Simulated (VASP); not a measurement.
# Shielding tensors and field gradients of CaCl2, part 2 of 3

What are the shielding tensors of CaCl2? The cell is of the fluorite type, one of the forms listed for this formula, which need not be the common one. The start is a computed cell from the Materials Project.

VASP 6.6.1, plane waves and PAW; the level of theory is named at each step.

So far. Step 2 (Ground state): The cell has a gap of 4.75 eV on this mesh and a pressure of -3.4 GPa, which holds the misfit of the given cell and coordinates with this functional, and any error of cutoff, mesh and data sets.

## 3. Shielding tensors

This step: chemical shifts by linear response (GIPAW), LDA; plane waves and PAW (Ca_sv, Cl) (VASP 6.6.1).

LCHIMAG computes the induced currents by linear response. It needs tightly converged orbitals and a cutoff well above the default; LEFG adds the field gradients at no cost.

Contents of INCAR:

```
SYSTEM = CaCl2
PREC = Accurate
ENCUT = 380
EDIFF = 1E-09
NELM = 100
ISMEAR = 0
SIGMA = 0.01
LREAL = .FALSE.
ALGO = Normal
GGA = CA
NBANDS = 18
LWAVE = .FALSE.
LCHARG = .FALSE.
KPAR = 2
LCHIMAG = .TRUE.
LEFG = .TRUE.
DQ = 0.001
ICHIBARE = 1
LNMR_SYM_RED = .TRUE.
```

Contents of POSCAR:

```
CaCl2
1.0
    0.0000000000      3.3549712600      3.3549712600
    3.3549712600      0.0000000000      3.3549712600
    3.3549712600      3.3549712600      0.0000000000
Ca Cl
1 2
Direct
    0.0000000000      0.0000000000      0.0000000000
    0.7500000000      0.7500000000      0.7500000000
    0.2500000000      0.2500000000      0.2500000000
```

Contents of KPOINTS:

```
Automatic mesh
0
Gamma
6 6 6
0 0 0
```

PAW data sets: Ca_sv and Cl (LDA family, release 64).

Run with:

```sh
$ mpirun -np 2 vasp_std
```

Output:

```text
[banner, memory and clock lines left out]
running    2 mpi-ranks, on    1 nodes
 distrk:  each k-point on    1 cores,    2 groups
 distr:  one band on    1 cores,    1 groups

 POSCAR found type information on POSCAR CaCl
 POSCAR found :  2 types and       3 ions
 LDA part: xc-table for (Slater(with rela. corr.)+CA(PZ))
 , standard interpolation
 POSCAR, INCAR and KPOINTS ok, starting setup
 FFT: planning ... GRIDC
 FFT: planning ... GRID_SOFT
 FFT: planning ... GRID
 WAVECAR not read
 entering main loop
       N       E                     dE             d eps       ncg     rms          rms(c)
DAV:   1     0.163919665936E+03    0.16392E+03   -0.97264E+03   576   0.959E+02
DAV:   2    -0.538404762844E+01   -0.16930E+03   -0.16521E+03   758   0.260E+02
DAV:   3    -0.138667985840E+02   -0.84828E+01   -0.84541E+01   694   0.601E+01
DAV:   4    -0.142118923129E+02   -0.34509E+00   -0.34481E+00  1070   0.104E+01
DAV:   5    -0.142134276340E+02   -0.15353E-02   -0.15343E-02   756   0.758E-01    0.512E+00
DAV:   6    -0.139839152423E+02    0.22951E+00   -0.49140E-01   626   0.343E+00    0.329E+00
DAV:   7    -0.139544976563E+02    0.29418E-01   -0.13338E-01   762   0.204E+00    0.129E+00
DAV:   8    -0.139529749329E+02    0.15227E-02   -0.16842E-02   782   0.880E-01    0.144E-01
DAV:   9    -0.139531563669E+02   -0.18143E-03   -0.15065E-03   816   0.242E-01    0.678E-02
DAV:  10    -0.139532733260E+02   -0.11696E-03   -0.19291E-04   828   0.798E-02    0.210E-02
DAV:  11    -0.139532742497E+02   -0.92371E-06   -0.48823E-05   796   0.539E-02    0.841E-03
DAV:  12    -0.139532739879E+02    0.26173E-06   -0.51368E-06   764   0.126E-02    0.348E-03
DAV:  13    -0.139532741264E+02   -0.13846E-06   -0.60105E-07   746   0.612E-03    0.585E-04
DAV:  14    -0.139532741298E+02   -0.34545E-08   -0.20643E-08   824   0.115E-03    0.399E-04
DAV:  15    -0.139532741296E+02    0.29308E-09   -0.29939E-09   826   0.363E-04
ion   1
     0.0000000    -0.0000000     0.0000000    -0.0000000     0.0000000     0.0000000
     0.0000398    -0.0000000     0.0000000    -0.0000000     0.0000000     0.0000000
     0.0000548    -0.0000000     0.0000000    -0.0000000     0.0000000     0.0000000
     0.0000754    -0.0000000     0.0000000    -0.0000000     0.0000000     0.0000000
     0.0001039    -0.0000000     0.0000000    -0.0000000     0.0000000     0.0000000

     0.0000000    -0.0000000     0.0000000    -0.0000000     0.0000000     0.0000000
     0.0000398    -0.0000000     0.0000000    -0.0000000     0.0000000     0.0000000
     0.0000548    -0.0000000     0.0000000    -0.0000000     0.0000000     0.0000000
     0.0000754    -0.0000000     0.0000000    -0.0000000     0.0000000     0.0000000
     0.0001039    -0.0000000     0.0000000    -0.0000000     0.0000000     0.0000000

ion   2
     0.0000000     0.0000000    -0.0000000    -0.0000000    -0.0000000    -0.0000000
     0.0000382     0.0000000    -0.0000000    -0.0000000    -0.0000000    -0.0000000
     0.0000526     0.0000000    -0.0000000    -0.0000000    -0.0000000    -0.0000000
     0.0000724     0.0000000    -0.0000000    -0.0000000    -0.0000000    -0.0000000
     0.0000997     0.0000000    -0.0000000    -0.0000000    -0.0000000    -0.0000000

     0.0000000     0.0000000    -0.0000000    -0.0000000    -0.0000000    -0.0000000
     0.0000382     0.0000000    -0.0000000    -0.0000000    -0.0000000    -0.0000000
     0.0000526     0.0000000    -0.0000000    -0.0000000    -0.0000000    -0.0000000
     0.0000724     0.0000000    -0.0000000    -0.0000000    -0.0000000    -0.0000000
     0.0000997     0.0000000    -0.0000000    -0.0000000    -0.0000000    -0.0000000

ion   3
     0.0000000     0.0000000    -0.0000000    -0.0000000    -0.0000000     0.0000000
     0.0000382     0.0000000    -0.0000000    -0.0000000    -0.0000000     0.0000000
     0.0000526     0.0000000    -0.0000000    -0.0000000    -0.0000000     0.0000000
     0.0000724     0.0000000    -0.0000000    -0.0000000    -0.0000000     0.0000000
     0.0000997     0.0000000    -0.0000000    -0.0000000    -0.0000000     0.0000000

     0.0000000     0.0000000    -0.0000000    -0.0000000    -0.0000000     0.0000000
     0.0000382     0.0000000    -0.0000000    -0.0000000    -0.0000000     0.0000000
     0.0000526     0.0000000    -0.0000000    -0.0000000    -0.0000000     0.0000000
     0.0000724     0.0000000    -0.0000000    -0.0000000    -0.0000000     0.0000000
     0.0000997     0.0000000    -0.0000000    -0.0000000    -0.0000000     0.0000000

   1 F= -.13953274E+02 E0= -.13953274E+02  d E =-.625990E-19
DAV:   1    -0.251278752472E+03   -0.25128E+03    0.00000E+00     0   0.000E+00
DAV:   2    -0.251278752472E+03    0.00000E+00    0.00000E+00     0   0.000E+00
BDIR= 1  IDIR= 2  IQ= -1
DAV:   1    -0.502550116643E+03   -0.50255E+03   -0.19408E-02   746   0.966E-01
DAV:   2    -0.502550228779E+03   -0.11214E-03   -0.11214E-03   702   0.226E-01
DAV:   3    -0.502550231816E+03   -0.30371E-05   -0.30371E-05   944   0.273E-02
DAV:   4    -0.502550231838E+03   -0.22687E-07   -0.22764E-07   746   0.252E-03
DAV:   5    -0.502550231839E+03   -0.10622E-08   -0.99785E-09   868   0.330E-04
       N       E                     dE             d eps       ncg     rms
RMM:   1    -0.787064099083E+02   -0.78706E+02   -0.19400E+02   870   0.873E+01
RMM:   2    -0.819534670265E+02   -0.32471E+01   -0.92408E+00  1110   0.120E+01
RMM:   3    -0.821880689650E+02   -0.23460E+00   -0.62303E-01  1177   0.289E+00
RMM:   4    -0.822039518260E+02   -0.15883E-01   -0.50779E-02  1175   0.661E-01
RMM:   5    -0.822048854222E+02   -0.93360E-03   -0.29747E-03  1188   0.144E-01
RMM:   6    -0.822049593762E+02   -0.73954E-04   -0.24188E-04  1208   0.361E-02
RMM:   7    -0.822049658527E+02   -0.64765E-05   -0.20807E-05  1190   0.961E-03
RMM:   8    -0.822049664057E+02   -0.55291E-06   -0.17234E-06  1142   0.260E-03
RMM:   9    -0.822049664525E+02   -0.46788E-07   -0.16585E-07   952   0.691E-04
RMM:  10    -0.822049664556E+02   -0.31701E-08   -0.93144E-09   753   0.193E-04
RMM:  11    -0.822049664559E+02   -0.27040E-09   -0.86942E-10   642   0.785E-05
BDIR= 1  IDIR= 2  IQ=  0
DAV:   1    -0.502557708509E+03   -0.50256E+03   -0.38341E-10   458   0.132E-04
DAV:   2    -0.502557708509E+03    0.67757E-10   -0.34189E-11   402   0.400E-05
       N       E                     dE             d eps       ncg     rms
RMM:   1    -0.787147998522E+02   -0.78715E+02   -0.19404E+02   870   0.873E+01
RMM:   2    -0.819655806664E+02   -0.32508E+01   -0.92609E+00  1112   0.120E+01
RMM:   3    -0.822006065320E+02   -0.23503E+00   -0.62467E-01  1170   0.289E+00
RMM:   4    -0.822165232987E+02   -0.15917E-01   -0.50847E-02  1159   0.661E-01
[...]
RMM:   1    -0.764712563817E+02   -0.76471E+02   -0.17925E+02   887   0.872E+01
RMM:   2    -0.796496908644E+02   -0.31784E+01   -0.99179E+00  1142   0.123E+01
RMM:   3    -0.799064771160E+02   -0.25679E+00   -0.71072E-01  1186   0.308E+00
RMM:   4    -0.799268793960E+02   -0.20402E-01   -0.70955E-02  1202   0.789E-01
RMM:   5    -0.799281171864E+02   -0.12378E-02   -0.37373E-03  1205   0.174E-01
RMM:   6    -0.799282128559E+02   -0.95669E-04   -0.31294E-04  1229   0.434E-02
RMM:   7    -0.799282199851E+02   -0.71292E-05   -0.25003E-05  1202   0.107E-02
RMM:   8    -0.799282205933E+02   -0.60821E-06   -0.19067E-06  1176   0.287E-03
RMM:   9    -0.799282206437E+02   -0.50430E-07   -0.18901E-07  1010   0.799E-04
RMM:  10    -0.799282206478E+02   -0.40168E-08   -0.10867E-08   814   0.231E-04
RMM:  11    -0.799282206481E+02   -0.35465E-09   -0.13804E-09   675   0.884E-05
BDIR= 3  IDIR= 1  IQ=  0
DAV:   1    -0.502557708509E+03   -0.50256E+03   -0.38402E-10   458   0.132E-04
DAV:   2    -0.502557708509E+03    0.42519E-10   -0.35665E-11   402   0.400E-05
       N       E                     dE             d eps       ncg     rms
RMM:   1    -0.764743009135E+02   -0.76474E+02   -0.17930E+02   889   0.872E+01
RMM:   2    -0.796556496992E+02   -0.31813E+01   -0.99376E+00  1142   0.123E+01
RMM:   3    -0.799126990259E+02   -0.25705E+00   -0.71170E-01  1180   0.308E+00
RMM:   4    -0.799331086712E+02   -0.20410E-01   -0.71041E-02  1187   0.789E-01
RMM:   5    -0.799343499279E+02   -0.12413E-02   -0.37534E-03  1177   0.174E-01
RMM:   6    -0.799344459431E+02   -0.96015E-04   -0.31348E-04  1198   0.434E-02
RMM:   7    -0.799344530640E+02   -0.71209E-05   -0.24982E-05  1162   0.107E-02
RMM:   8    -0.799344536676E+02   -0.60359E-06   -0.18791E-06  1123   0.283E-03
RMM:   9    -0.799344537174E+02   -0.49815E-07   -0.18727E-07   957   0.784E-04
RMM:  10    -0.799344537214E+02   -0.39634E-08   -0.10571E-08   771   0.227E-04
RMM:  11    -0.799344537218E+02   -0.35337E-09   -0.13822E-09   642   0.873E-05
BDIR= 3  IDIR= 1  IQ=  1
DAV:   1    -0.502550892349E+03   -0.50255E+03   -0.20750E-02   722   0.967E-01
DAV:   2    -0.502551013700E+03   -0.12135E-03   -0.12135E-03   704   0.234E-01
DAV:   3    -0.502551017152E+03   -0.34520E-05   -0.34520E-05   946   0.293E-02
DAV:   4    -0.502551017181E+03   -0.29163E-07   -0.29124E-07   740   0.279E-03
DAV:   5    -0.502551017182E+03   -0.11783E-08   -0.11449E-08   878   0.357E-04
DAV:   6    -0.502551017182E+03    0.81627E-10   -0.16028E-10   590   0.571E-05
       N       E                     dE             d eps       ncg     rms
RMM:   1    -0.764765735049E+02   -0.76477E+02   -0.17935E+02   890   0.872E+01
RMM:   2    -0.796607786652E+02   -0.31842E+01   -0.99575E+00  1142   0.123E+01
RMM:   3    -0.799180777985E+02   -0.25730E+00   -0.71277E-01  1186   0.309E+00
RMM:   4    -0.799385008201E+02   -0.20423E-01   -0.71167E-02  1201   0.789E-01
RMM:   5    -0.799397438042E+02   -0.12430E-02   -0.37666E-03  1205   0.175E-01
RMM:   6    -0.799398401345E+02   -0.96330E-04   -0.31460E-04  1228   0.435E-02
RMM:   7    -0.799398473157E+02   -0.71812E-05   -0.25243E-05  1202   0.108E-02
RMM:   8    -0.799398479299E+02   -0.61423E-06   -0.19106E-06  1178   0.287E-03
RMM:   9    -0.799398479807E+02   -0.50767E-07   -0.19122E-07  1010   0.800E-04
RMM:  10    -0.799398479847E+02   -0.40208E-08   -0.10584E-08   810   0.231E-04
RMM:  11    -0.799398479851E+02   -0.38371E-09   -0.15873E-09   675   0.893E-05
BDIR= 3  IDIR= 2  IQ= -1
DAV:   1    -0.502550116643E+03   -0.50255E+03   -0.19408E-02   746   0.966E-01
DAV:   2    -0.502550228779E+03   -0.11214E-03   -0.11214E-03   702   0.226E-01
DAV:   3    -0.502550231816E+03   -0.30371E-05   -0.30371E-05   944   0.273E-02
DAV:   4    -0.502550231838E+03   -0.22696E-07   -0.22764E-07   746   0.252E-03
DAV:   5    -0.502550231839E+03   -0.99760E-09   -0.99776E-09   868   0.330E-04
       N       E                     dE             d eps       ncg     rms
RMM:   1    -0.795142414108E+02   -0.79514E+02   -0.19652E+02   877   0.877E+01
RMM:   2    -0.829710432142E+02   -0.34568E+01   -0.10800E+01  1136   0.126E+01
RMM:   3    -0.832404182330E+02   -0.26938E+00   -0.73264E-01  1164   0.311E+00
RMM:   4    -0.832620893471E+02   -0.21671E-01   -0.76950E-02  1195   0.815E-01
RMM:   5    -0.832634352097E+02   -0.13459E-02   -0.41834E-03  1186   0.179E-01
RMM:   6    -0.832635395789E+02   -0.10437E-03   -0.32960E-04  1221   0.448E-02
RMM:   7    -0.832635472412E+02   -0.76623E-05   -0.26869E-05  1177   0.109E-02
RMM:   8    -0.832635479305E+02   -0.68930E-06   -0.20862E-06  1159   0.298E-03
RMM:   9    -0.832635479876E+02   -0.57097E-07   -0.22983E-07   973   0.808E-04
RMM:  10    -0.832635479915E+02   -0.38623E-08   -0.10313E-08   790   0.227E-04
RMM:  11    -0.832635479918E+02   -0.35159E-09   -0.15441E-09   661   0.869E-05
BDIR= 3  IDIR= 2  IQ=  0
DAV:   1    -0.502557708509E+03   -0.50256E+03   -0.38385E-10   458   0.132E-04
DAV:   2    -0.502557708509E+03   -0.38199E-10   -0.33680E-11   402   0.400E-05
       N       E                     dE             d eps       ncg     rms
RMM:   1    -0.795077667048E+02   -0.79508E+02   -0.19644E+02   876   0.877E+01
RMM:   2    -0.829609261825E+02   -0.34532E+01   -0.10773E+01  1136   0.126E+01
RMM:   3    -0.832298312417E+02   -0.26891E+00   -0.73088E-01  1156   0.311E+00
RMM:   4    -0.832514638119E+02   -0.21633E-01   -0.76702E-02  1180   0.814E-01
RMM:   5    -0.832528054875E+02   -0.13417E-02   -0.41648E-03  1156   0.179E-01
RMM:   6    -0.832529094026E+02   -0.10392E-03   -0.32784E-04  1190   0.446E-02
RMM:   7    -0.832529170139E+02   -0.76113E-05   -0.26637E-05  1143   0.109E-02
RMM:   8    -0.832529176963E+02   -0.68234E-06   -0.20731E-06  1110   0.296E-03
RMM:   9    -0.832529177524E+02   -0.56158E-07   -0.22467E-07   921   0.796E-04
RMM:  10    -0.832529177563E+02   -0.38450E-08   -0.10492E-08   751   0.226E-04
RMM:  11    -0.832529177566E+02   -0.32435E-09   -0.13342E-09   626   0.864E-05
BDIR= 3  IDIR= 2  IQ=  1
DAV:   1    -0.502564923648E+03   -0.50256E+03   -0.19374E-02   746   0.966E-01
DAV:   2    -0.502565035712E+03   -0.11206E-03   -0.11206E-03   688   0.226E-01
DAV:   3    -0.502565038837E+03   -0.31252E-05   -0.31251E-05   952   0.279E-02
DAV:   4    -0.502565038860E+03   -0.22830E-07   -0.22887E-07   740   0.255E-03
DAV:   5    -0.502565038861E+03   -0.93769E-09   -0.95546E-09   876   0.309E-04
       N       E                     dE             d eps       ncg     rms
RMM:   1    -0.795008276043E+02   -0.79501E+02   -0.19636E+02   874   0.877E+01
RMM:   2    -0.829499889967E+02   -0.34492E+01   -0.10745E+01  1136   0.126E+01
RMM:   3    -0.832184057891E+02   -0.26842E+00   -0.72901E-01  1162   0.311E+00
RMM:   4    -0.832399998573E+02   -0.21594E-01   -0.76455E-02  1193   0.814E-01
RMM:   5    -0.832413375885E+02   -0.13377E-02   -0.41467E-03  1186   0.179E-01
RMM:   6    -0.832414412023E+02   -0.10361E-03   -0.32686E-04  1218   0.446E-02
RMM:   7    -0.832414487901E+02   -0.75879E-05   -0.26516E-05  1178   0.109E-02
RMM:   8    -0.832414494711E+02   -0.68092E-06   -0.20780E-06  1148   0.297E-03
RMM:   9    -0.832414495273E+02   -0.56206E-07   -0.22432E-07   976   0.807E-04
RMM:  10    -0.832414495311E+02   -0.38365E-08   -0.10606E-08   791   0.227E-04
RMM:  11    -0.832414495314E+02   -0.32085E-09   -0.13236E-09   666   0.861E-05
       N       E                     dE             d eps       ncg     rms
RLQ:   1    -0.106320199273E+01   -0.10632E+01   -0.18022E+01   898   0.239E+01
RLQ:   2    -0.108150414946E+01   -0.18302E-01   -0.41827E-02   979   0.975E-01
RLQ:   3    -0.108265540401E+01   -0.11513E-02   -0.17496E-03   993   0.149E-01
RLQ:   4    -0.108270308128E+01   -0.47677E-04   -0.11852E-04  1009   0.310E-02
RLQ:   5    -0.108270648913E+01   -0.34079E-05   -0.10219E-05   995   0.773E-03
RLQ:   6    -0.108270670846E+01   -0.21933E-06   -0.70973E-07   927   0.180E-03
RLQ:   7    -0.108270672495E+01   -0.16484E-07   -0.57635E-08   813   0.467E-04
RLQ:   8    -0.108270672626E+01   -0.13138E-08   -0.44359E-09   612   0.139E-04
RLQ:   9    -0.108270672639E+01   -0.13065E-09   -0.54222E-10   516   0.661E-05
```

Elapsed: 91 s, on 2 MPI ranks of Intel Xeon 6975P-C (Granite Rapids), shared host; peak memory 0.39 GiB; 3 min of CPU time.

[end of part 2 of 3]

[Lines on the potential files, build, host, timing and source positions are cut from VASP's logs without a mark.]

[Logs are printed without paths, hosts, clocks, repeated set-up lines and the standing remarks that a program may print on its own settings, such as how far it seeks lower states.]

[Hosts, paths, dates, database ids (printed as entryN), source tags and the programs' standing remarks are cut or masked in the printed files.]
